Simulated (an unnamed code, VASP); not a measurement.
## CdO (Monteponite): VASP beside the unnamed code

One calculation is typed for both programs; each brings its own data sets and cutoff. How far apart do they land?

Program: the unnamed code. Level of theory: plane waves, with VASP 6.6.1 beside it; zone-centre phonons at LDA and zone-centre phonons at PBEsol with D3(BJ). Results are calculated unless marked as measured.

### 1. Starting point

The structure is cubic, space group Fm-3m (No. 225). The conventional cell has a = 4.654 Å, b = 4.654 Å, c = 4.654 Å, α = 90.00°, β = 90.00°, γ = 90.00°. Nearest to Cd lie 6 O at 2.33 Å. O has 6 Cd at 2.33 Å nearest. Farther neighbours and most contacts between anions are not listed.

Structure file:

```cif
data_structure
_symmetry_space_group_name_H-M 'Fm-3m'
_symmetry_Int_Tables_number 225
_cell_length_a 4.6545
_cell_length_b 4.6545
_cell_length_c 4.6545
_cell_angle_alpha 90.000
_cell_angle_beta 90.000
_cell_angle_gamma 90.000
_cell_volume 100.83
loop_
_atom_site_label
_atom_site_type_symbol
_atom_site_symmetry_multiplicity
_atom_site_Wyckoff_symbol
_atom_site_fract_x
_atom_site_fract_y
_atom_site_fract_z
_atom_site_occupancy
Cd1 Cd 4 a 0.00000 0.00000 0.00000 1
O1 O 4 b 0.50000 0.00000 0.00000 1
```

### 2. The unnamed code: zone-centre phonons, LDA

The unnamed code runs on its default PAW (the set named soft_2) files.

Second derivatives magnify differences that forces hide, and they need a tight electronic threshold.

input.yaml

```yaml
crystal:
  lattice:
    - [0.0, 2.3272327537, 2.3272327537]
    - [2.3272327537, 0.0, 2.3272327537]
    - [2.3272327537, 2.3272327537, 0.0]
  atoms:
    - { symbol: Cd, position: [0.0, 0.0, 0.0] }
    - { symbol: O, position: [0.5, 0.5, 0.5] }
hamiltonian:
  xc: lda
  pseudopotentials: { kind: paw }
kpoints:
  mp_grid: { grid: [12, 12, 12] }
scf:
  occupations: { method: gaussian, width: 0.05 }
phonons:
  method: dfpt
  qpoints: [[0, 0, 0]]
```

Started as:

```bash
$ dft run input.yaml --threads 4 --pin off --max-ram 9216MiB --backend cpu --events-out ev --progress --plain --runs-dir out
```

Numbers of over 12 decimals in the logs are rounded to 6 here.

What it wrote:

```text
Engine: dft, aarch64-unknown-linux-gnu
Pseudopotentials: kind: paw
Pseudopotential: Cd, paw, valence charge 20, recommended cutoff 420 eV (normal), Cd.paw
Pseudopotential: O, paw, valence charge 6, recommended cutoff 420 eV (normal), O.paw
Functional definition: SPW92
  exchange = slater_x
  correlation = pw_c
Crystal: 2 atoms, lattice volume = 25.209 Å³
Basis set: ecut = 420 eV, 531 PW (Γ), exchange–correlation on 48×48×48 points (8 copies of the dense FFT grid, shifted against one another)
Bands: 17, of which v1, the nominal top of the filled ones, is band 13 counted from 1 (12 counted from 0)
Symmetry: 48 space group operations
k-points: 163 of 1728 (irreducible under 8 space group operations, time reversal used)
Non-local potential: Cd, projectors of the file, l = 0: 3, l = 1: 2, l = 2: 2, l = 3: 1
Non-local potential: O, projectors of the file, l = 0: 2, l = 1: 2, l = 2: 1
PAW form: soft (Blöchl's): semilocal exchange-correlation on the pseudo side does not see the compensation charge
PAW frozen core: Cd, regenerated for the run's functional, and the local potential with it (the file was generated under x = pbe(κ = 0.804, μ = 0.219515), c = pbe(β = 0.066725))
PAW frozen core: O, regenerated for the run's functional, and the local potential with it (the file was generated under x = pbe(κ = 0.804, μ = 0.219515), c = pbe(β = 0.066725))
PAW one-centre angular grid: Cd, 590 points (default); XC on 64 Gauss nodes
PAW one-centre angular grid: O, 110 points (default); XC on 64 Gauss nodes
Initial density: superposition of atomic densities (neutral atoms: chi_scale 0, normalization atom), corrected by the library's trained network
Initial wavefunctions: pseudopotential atomic-orbital guess
Functional: x = slater, c = lda
SCF iter   1: F=—  HF=-8672.758190 eV  |F-HF|=—  |Δ(HF+E_count)|=         —  Δρ=1.91e-2  dr2=7.90e-2  ethr=1.77e-3  ⟨swp⟩=5.1  Hψ=12429  notcnv=0
preconditioner: auto → none  [insulator: Δε(μ)=0.197 eV  Ē_g=15.328 eV  σ=0.050 eV  W_gap=0.91  n_scr=14 (ndim 8)  ℏωp=31.4 eV  f_vac=0.000  D(μ)=0.07/eV (n_scr^D=0)  ε∞_Penn≈5.2]
SCF iter   2: F=—  HF=-8672.738290 eV  |F-HF|=—  |Δ(HF+E_count)|=   1.99e-2  Δρ=6.16e-3  dr2=9.85e-3  ethr=3.04e-4  ⟨swp⟩=3.0  Hψ=5894  notcnv=0
SCF iter   3: F=—  HF=-8672.735995 eV  |F-HF|=—  |Δ(HF+E_count)|=   2.30e-3  Δρ=1.73e-3  dr2=5.39e-4  ethr=3.79e-5  ⟨swp⟩=2.0  Hψ=3557  notcnv=0
SCF iter   4: F=—  HF=-8672.735813 eV  |F-HF|=—  |Δ(HF+E_count)|=   1.81e-4  Δρ=4.13e-4  dr2=1.50e-5  ethr=2.07e-6  ⟨swp⟩=2.9  Hψ=5339  notcnv=0
SCF iter   5: F=—  HF=-8672.735794 eV  |F-HF|=—  |Δ(HF+E_count)|=   1.93e-5  Δρ=2.02e-5  dr2=4.88e-8  ethr=5.79e-8  ⟨swp⟩=2.0  Hψ=3122  notcnv=0
SCF iter   6: F=—  HF=-8672.735823 eV  |F-HF|=—  |Δ(HF+E_count)|=   2.86e-5  Δρ=4.16e-6  dr2=2.47e-9  ethr=1.88e-10  ⟨swp⟩=2.1  Hψ=4111  notcnv=0
SCF iter   7: F=-8672.735823 eV  HF=-8672.735823 eV  |F-HF|=1.82e-12  |Δ(HF+E_count)|=  1.64e-11  Δρ=2.92e-7  dr2=8.68e-12  ethr=1.00e-12  ⟨swp⟩=3.7  Hψ=12872  notcnv=0
SCF 1 converged in 7 iterations: F = -8672.735823 eV  dr2 = 8.68e-12
  greatest PAW one-centre occupation: 1.000 electrons in one spin orbital (limit 2), on the Cd atom at site 0 (counted from 0), in its partial waves of l = 0
DFPT response loops at Γ: preconditioner auto → Kerker (q_TF=auto, 2.742 Å⁻¹) (partly filled bands, converged f_vac=0.000); β = 1.00, the filter's whole step (`scf.mixing.beta` (0.50) is not read by the response loops under this deck's `scf.mixing.preconditioner`; to damp them name `kerker` or `kerker_dos`, under which they read `scf.mixing.beta`, and type it under 1.00, their step now; both keys bind the ground state too); Broyden in place of MSR1
SCF converged after 7 iterations
Free energy (F): -8672.735823 eV
Harris-Foulkes:  -8672.735823 eV  (|F-HF|=1.82e-12)
Internal energy: -8672.735739 eV  (E = F + TS)
E sigma→0 (E₀):  -8672.735781 eV
Entropy (-TS):   -0.000084 eV (-0.042 meV/atom)
Fermi energy:    12.930295 eV
--- Per-component energies (eV) ---
  E_band       = -346.534825
  E_kinetic    = 679.261621
  E_local      = -2986.964050  (includes V_loc(G=0)·N_el)
  E_nonlocal   = 93.103077
  E_hartree    = 1381.652792
  E_xc         = -247.795948
  E_vxc        = -314.336515  (∫ρ·V_xc dr)
  E_paw        = -4096.118960  (= ΣΔE_a)
  E_vpaw       = -580.907062  (= ΣTr[D̂ρ^β])
  E_aug_tail   = 0.002460  (compensation charges beyond the density's cutoff)
  E_ewald      = -3496.740220
  E_core_change = 0.863490  (= ΣΔE_core)
  E_smearing   = -0.000084  (= −TS)
  E_closure    = 0.000000  (closes the sum)
  Σ components = -8672.735823   (vs F -8672.735823, Δ=0.00e0)
--- Band table (eV; the first three rows and the last of 163) ---
  k-point 0: bands = [... 9 lower, 6.4808, 11.3582, 11.3582, 11.3582, 12.4198, 27.2385, 29.9710, 29.9710]
  k-point 1: bands = [... 9 lower, 6.4224, 10.6703, 11.4713, 11.4713, 13.2103, 26.5616, 29.1902, 29.3239]
  k-point 2: bands = [... 9 lower, 6.3854, 9.8296, 11.7675, 11.7675, 14.3696, 24.8363, 28.0379, 28.0379]
  k-point 162: bands = [... 9 lower, 7.1704, 9.6981, 9.6981, 10.8913, 18.8425, 21.7335, 21.7335, 23.6166]
--- Phonons (Γ-DFPT): 2 representative perturbations + reference, on 163 of 1728 k-points (Σ response iterations 7) ---
  k mesh reduced under 8 symmetry operations, with k and −k counted as one. Each operation leaves every solved perturbation unchanged. A smaller set is not used because it would not reduce the number of displacements times k-points to solve
  ASR residual: 2.133e-4 → 0.000e0 eV/Å²; symmetrization residual: 2.481e-6 eV/Å²
  ASR residual per site (eV/Å²): 1.45e-5 2.13e-4
  Γ frequencies (cm⁻¹): 0.00 0.00 0.00 256.31 256.31 256.31
  non-analytic LO–TO correction: not included (Born effective charges unavailable; polar crystals: no LO–TO splitting at Γ)
--- Phonons (arbitrary-q DFPT): 1 explicit q-point ---
  q = [0, 0, 0] (of the zone-centre solve; hermiticity 1.47e-6, symmetrization 1.06e-12): -0.00 -0.00 0.00 256.31 256.31 256.31
  sum rule: each row above includes the acoustic sum rule's correction from the zone centre's row sums; it moved no ω² by more than (1.90 cm⁻¹)²
```

Run time: 5.6 s. Hardware: 4 threads of Arm Neoverse V1, shared host; peak memory 0.47 GiB; 20 s of CPU time.

### 3. VASP: zone-centre phonons, LDA

The same cell, functional (in two slightly different forms), mesh and smearing now go to VASP, with its own data sets and cutoff.

Lines of VASP's logs that name or quote its potential files are left out.

INCAR

```
SYSTEM = CdO
PREC = Accurate
ENCUT = 520
EDIFF = 1E-08
NELM = 100
ISMEAR = 0
SIGMA = 0.05
LREAL = .FALSE.
ALGO = Normal
GGA = CA
NBANDS = 15
LORBIT = 11
LWAVE = .FALSE.
LCHARG = .FALSE.
KPAR = 4
IBRION = 8
ISIF = 2
```

POSCAR

```
CdO
1.0
    0.0000000000      2.3272327537      2.3272327537
    2.3272327537      0.0000000000      2.3272327537
    2.3272327537      2.3272327537      0.0000000000
Cd O
1 1
Direct
    0.0000000000      0.0000000000      0.0000000000
    0.5000000000      0.5000000000      0.5000000000
```

KPOINTS

```
Automatic mesh
0
Gamma
12 12 12
0 0 0
```

The projector-augmented-wave data sets are Cd and O (LDA family, release 64).

Started as:

```bash
$ mpirun -np 4 vasp_std
```

What it wrote:

```text
[banner, memory and clock lines left out]
running    4 mpi-ranks, on    1 nodes
 distrk:  each k-point on    1 cores,    4 groups
 distr:  one band on    1 cores,    1 groups

 POSCAR found type information on POSCAR CdO
 POSCAR found :  2 types and       2 ions
 LDA part: xc-table for (Slater(with rela. corr.)+CA(PZ))
 , standard interpolation
 POSCAR, INCAR and KPOINTS ok, starting setup
 FFT: planning ... GRIDC
 FFT: planning ... GRID_SOFT
 FFT: planning ... GRID
 WAVECAR not read
 entering main loop
       N       E                     dE             d eps       ncg     rms          rms(c)
DAV:   1     0.118117621345E+03    0.11812E+03   -0.10605E+04  2264   0.125E+03
DAV:   2    -0.740443909444E+01   -0.12552E+03   -0.11558E+03  2377   0.305E+02
DAV:   3    -0.110144889145E+02   -0.36100E+01   -0.36018E+01  2615   0.580E+01
DAV:   4    -0.110237349614E+02   -0.92460E-02   -0.92459E-02  2636   0.285E+00
DAV:   5    -0.110237605965E+02   -0.25635E-04   -0.25635E-04  2685   0.138E-01    0.109E+01
DAV:   6    -0.942152089581E+01    0.16022E+01   -0.46180E+00  2943   0.390E+01    0.977E+00
DAV:   7    -0.937183112574E+01    0.49690E-01   -0.66670E-01  2258   0.843E+00    0.514E+00
DAV:   8    -0.934464633818E+01    0.27185E-01   -0.12257E-01  2230   0.306E+00    0.704E-01
DAV:   9    -0.934035934619E+01    0.42870E-02   -0.86722E-03  2694   0.104E+00    0.124E-01
DAV:  10    -0.934034036509E+01    0.18981E-04   -0.84591E-04  2293   0.297E-01    0.484E-02
DAV:  11    -0.934034244580E+01   -0.20807E-05   -0.53767E-05  2622   0.872E-02    0.196E-02
DAV:  12    -0.934033979858E+01    0.26472E-05   -0.76524E-06  2408   0.346E-02    0.328E-03
DAV:  13    -0.934033980656E+01   -0.79708E-08   -0.48932E-07  2510   0.625E-03    0.128E-03
DAV:  14    -0.934033980434E+01    0.22121E-08   -0.15262E-08  1913   0.166E-03
   1 F= -.93403398E+01 E0= -.93402974E+01  d E =-.848086E-04
 Linear response reoptimize wavefunctions to high precision
DAV:   1    -0.934033980309E+01    0.12521E-08   -0.80221E-10  1598   0.285E-04
DAV:   2    -0.934033980307E+01    0.22737E-10   -0.48227E-11  1388   0.664E-05
 Linear response DOF=           2
 Linear response progress:
  Degree of freedom:   1/  2
       N       E                     dE             d eps       ncg     rms          rms(c)
RMM:   1    -0.428046149731E+00   -0.42805E+00   -0.19184E-01  7439   0.347E+00
RMM:   2    -0.426490757050E+00    0.15554E-02   -0.34713E-03  7418   0.451E-01    0.100E-01
RMM:   3    -0.425923757069E+00    0.56700E-03   -0.11411E-04  8219   0.780E-02    0.506E-02
RMM:   4    -0.425416752106E+00    0.50700E-03   -0.67838E-05  8159   0.601E-02    0.108E-02
RMM:   5    -0.425340739622E+00    0.76012E-04   -0.75642E-07  7571   0.757E-03    0.284E-03
RMM:   6    -0.425349093744E+00   -0.83541E-05   -0.74875E-08  8065   0.204E-03    0.689E-04
RMM:   7    -0.425354211563E+00   -0.51178E-05   -0.27958E-09  8390   0.418E-04    0.109E-04
RMM:   8    -0.425354387475E+00   -0.17591E-06   -0.26930E-09  8375   0.128E-04    0.510E-05
RMM:   9    -0.425354327038E+00    0.60437E-07   -0.21223E-09  8508   0.646E-05    0.248E-05
RMM:  10    -0.425354211778E+00    0.11526E-06   -0.22397E-09  8318   0.638E-05    0.755E-06
RMM:  11    -0.425354223300E+00   -0.11522E-07   -0.13533E-09  8195   0.433E-05    0.964E-07
RMM:  12    -0.425354224276E+00   -0.97633E-09    0.86356E-09  6607   0.371E-05    0.935E-08
 first order change of Fermi-energy  -0.52621E-03
 force on displaced ion       1 direction 1 :  -3.908   0.000   0.000
 Linear response progress:
  Degree of freedom:   2/  2
       N       E                     dE             d eps       ncg     rms          rms(c)
RMM:   1    -0.352751787414E+00   -0.35275E+00    0.33912E-01  9511   0.360E+00
RMM:   2    -0.351050644505E+00    0.17011E-02   -0.20940E-03  7385   0.422E-01    0.943E-02
RMM:   3    -0.351880150837E+00   -0.82951E-03   -0.18865E-04  7258   0.949E-02    0.511E-02
RMM:   4    -0.352944913970E+00   -0.10648E-02   -0.16869E-04  7245   0.891E-02    0.126E-02
RMM:   5    -0.352934933125E+00    0.99808E-05   -0.41014E-06  8050   0.173E-02    0.208E-03
RMM:   6    -0.352935136175E+00   -0.20305E-06   -0.18221E-08  8082   0.119E-03    0.139E-03
RMM:   7    -0.352934086127E+00    0.10500E-05   -0.30996E-09  7818   0.503E-04    0.109E-04
RMM:   8    -0.352933931746E+00    0.15438E-06    0.29141E-09  8127   0.112E-04    0.417E-05
RMM:   9    -0.352933646056E+00    0.28569E-06    0.24980E-09  8065   0.684E-05    0.137E-05
RMM:  10    -0.352933553675E+00    0.92381E-07    0.26163E-09  7638   0.282E-05    0.387E-06
RMM:  11    -0.352933559745E+00   -0.60700E-08    0.26440E-09  6595   0.202E-05    0.535E-07
 first order change of Fermi-energy   0.20357E-02
 force on displaced ion       2 direction 1 :  -3.846   0.000   0.000
 Linear response finished
```

OUTCAR, selected parts (step 3):

```text
ion  position               nearest neighbor table
   1  0.000  0.000  0.000-   2 2.33   2 2.33   2 2.33   2 2.33   2 2.33   2 2.33
   2  0.500  0.500  0.500-   1 2.33   1 2.33   1 2.33   1 2.33   1 2.33   1 2.33

  LATTYP: Found a face centered cubic cell.
 ALAT       =     4.6544655074

 Subroutine GETGRP returns: Found 48 space group operations
 (whereof 48 operations were pure point group operations)

The static configuration has the point symmetry O_h .

 Found     72 irreducible k-points:

   k-points           NKPTS =     72   k-points in BZ     NKDIM =     72   number of bands    NBANDS=     15

   dimension x,y,z NGX =    24 NGY =   24 NGZ =   24
   dimension x,y,z NGXF=    48 NGYF=   48 NGZF=   48

   ENCUT  =  520.0 eV  38.22 Ry    6.18 a.u.   6.12  6.12  6.12*2*pi/ulx,y,z

   NELECT =      18.0000    total number of electrons

 k-points in reciprocal lattice and weights: Automatic mesh
   0.00000000  0.00000000  0.00000000       0.001
   0.08333333  0.00000000  0.00000000       0.005
   0.16666667  0.00000000  0.00000000       0.005
   0.25000000  0.00000000  0.00000000       0.005
   0.33333333  0.00000000  0.00000000       0.005
   0.41666667  0.00000000  0.00000000       0.005
   0.50000000  0.00000000  0.00000000       0.002
   0.08333333  0.08333333  0.00000000       0.003
   0.16666667  0.08333333  0.00000000       0.014
[...]
-0.33333333  0.50000000  0.16666667       0.007
  -0.25000000  0.50000000  0.25000000       0.003

 average (electrostatic) potential at core
       1 -38.2299       2 -72.9161

  Total        0.0014975      0.0014975      0.0014975     -0.0000000      0.0000000      0.0000000
  in kB        0.0951764      0.0951764      0.0951764     -0.0000000      0.0000000      0.0000000
  external PRESSURE =       0.0951764 kB  Pullay stress =       0.0000000 kB

  energy-cutoff  :      520.00
  volume of cell :       25.21
      direct lattice vectors                 reciprocal lattice vectors
     0.000000000  2.327232754  2.327232754    -0.214847440  0.214847440  0.214847440
     2.327232754  0.000000000  2.327232754     0.214847440 -0.214847440  0.214847440
     2.327232754  2.327232754  0.000000000     0.214847440  0.214847440 -0.214847440

 POSITION                                       TOTAL-FORCE (eV/Angst)
 -----------------------------------------------------------------------------------
      0.00000      0.00000      0.00000         0.000000     -0.000000      0.000000
      2.32723      2.32723      2.32723        -0.000000      0.000000     -0.000000
 -----------------------------------------------------------------------------------
    total drift:                                0.000000     -0.000000     -0.000000

 Eigenvectors and eigenvalues of the dynamical matrix
 ----------------------------------------------------

   1 f  =    8.200591 THz    51.525831 2PiTHz  273.542263 cm-1    33.914903 meV
             X         Y         Z           dx          dy          dz
      0.000000  0.000000  0.000000     0.000000    0.355451    0.000000
      2.327233  2.327233  2.327233     0.000000   -0.934695    0.000000

   2 f  =    8.200591 THz    51.525831 2PiTHz  273.542263 cm-1    33.914903 meV
             X         Y         Z           dx          dy          dz
      0.000000  0.000000  0.000000    -0.355451    0.000000    0.000000
      2.327233  2.327233  2.327233     0.934695    0.000000    0.000000

   3 f  =    8.200591 THz    51.525831 2PiTHz  273.542263 cm-1    33.914903 meV
             X         Y         Z           dx          dy          dz
      0.000000  0.000000  0.000000     0.000000    0.000000   -0.355451
      2.327233  2.327233  2.327233     0.000000    0.000000    0.934695

   4 f/i=    0.021602 THz     0.135730 2PiTHz    0.720569 cm-1     0.089339 meV
             X         Y         Z           dx          dy          dz
      0.000000  0.000000  0.000000     0.000000   -0.934695    0.000000
      2.327233  2.327233  2.327233     0.000000   -0.355451    0.000000

   5 f/i=    0.021602 THz     0.135730 2PiTHz    0.720569 cm-1     0.089339 meV
             X         Y         Z           dx          dy          dz
      0.000000  0.000000  0.000000     0.934695    0.000000    0.000000
      2.327233  2.327233  2.327233     0.355451    0.000000    0.000000

   6 f/i=    0.021602 THz     0.135730 2PiTHz    0.720569 cm-1     0.089339 meV
             X         Y         Z           dx          dy          dz
      0.000000  0.000000  0.000000     0.000000    0.000000    0.934695
      2.327233  2.327233  2.327233     0.000000    0.000000    0.355451

 ELASTIC MODULI CONTR FROM IONIC RELAXATION (kBar)
 Direction    XX          YY          ZZ          XY          YZ          ZX
 --------------------------------------------------------------------------------
 XX           0.0000      0.0000      0.0000      0.0000      0.0000      0.0000
 YY           0.0000      0.0000      0.0000      0.0000      0.0000      0.0000
 ZZ           0.0000      0.0000      0.0000      0.0000      0.0000      0.0000
 XY           0.0000      0.0000      0.0000      0.0000      0.0000      0.0000
 YZ           0.0000      0.0000      0.0000      0.0000      0.0000      0.0000
 ZX           0.0000      0.0000      0.0000      0.0000      0.0000      0.0000
 --------------------------------------------------------------------------------
```

Energies printed during the response cycles are not total energies of the cell.

### 4. Differences

Known differences besides the PAW data sets themselves: the two LDA forms differ slightly; the data sets hold 26 valence electrons in the unnamed code (default PAW (the set named soft_2) files) and 18 in VASP; the cutoff is 420 eV in the unnamed code and 520 eV in VASP; the unnamed code makes its cores anew for this functional, VASP keeps those of its LDA data sets. Total energies have different zeros and are not compared.

The two programs side by side:

```tsv
quantity	unnamed code	VASP	difference
mode 4 to 6 (cm⁻¹)	256.3	273.5	-6.30 %
```

### 5. What moves the difference

The difference is large enough to ask for its cause, so further runs change the set-up of one program at a time, as the table lists.

```tsv
run	difference in mode 4 to 6 (%)
as above	-6.3
cores kept as stored, as VASP does, whose cores stay as stored	-6.2
The unnamed code's all-electron LAPW method	-5.9
The unnamed code's larger PAW set (cutoff 900 eV)	-5.8
norm-conserving potentials (cutoff 1388 eV)	-5.7
```

Wall times of the further runs, in the table's order: the unnamed code 5.5 s, the unnamed code 33 s, the unnamed code 14 s and the unnamed code 25 s, on 4 threads of Arm Neoverse V1, shared host.

[end of part 1 of 2]

[Lines on the potential files, build, host, timing and source positions are cut from VASP's logs without a mark.]

[Logs are printed without paths, hosts, clocks, repeated set-up lines and the standing remarks that a program may print on its own settings, such as how far it seeks lower states.]

[Hosts, paths, dates, database ids (printed as entryN), source tags and the programs' standing remarks are cut or masked in the printed files.]
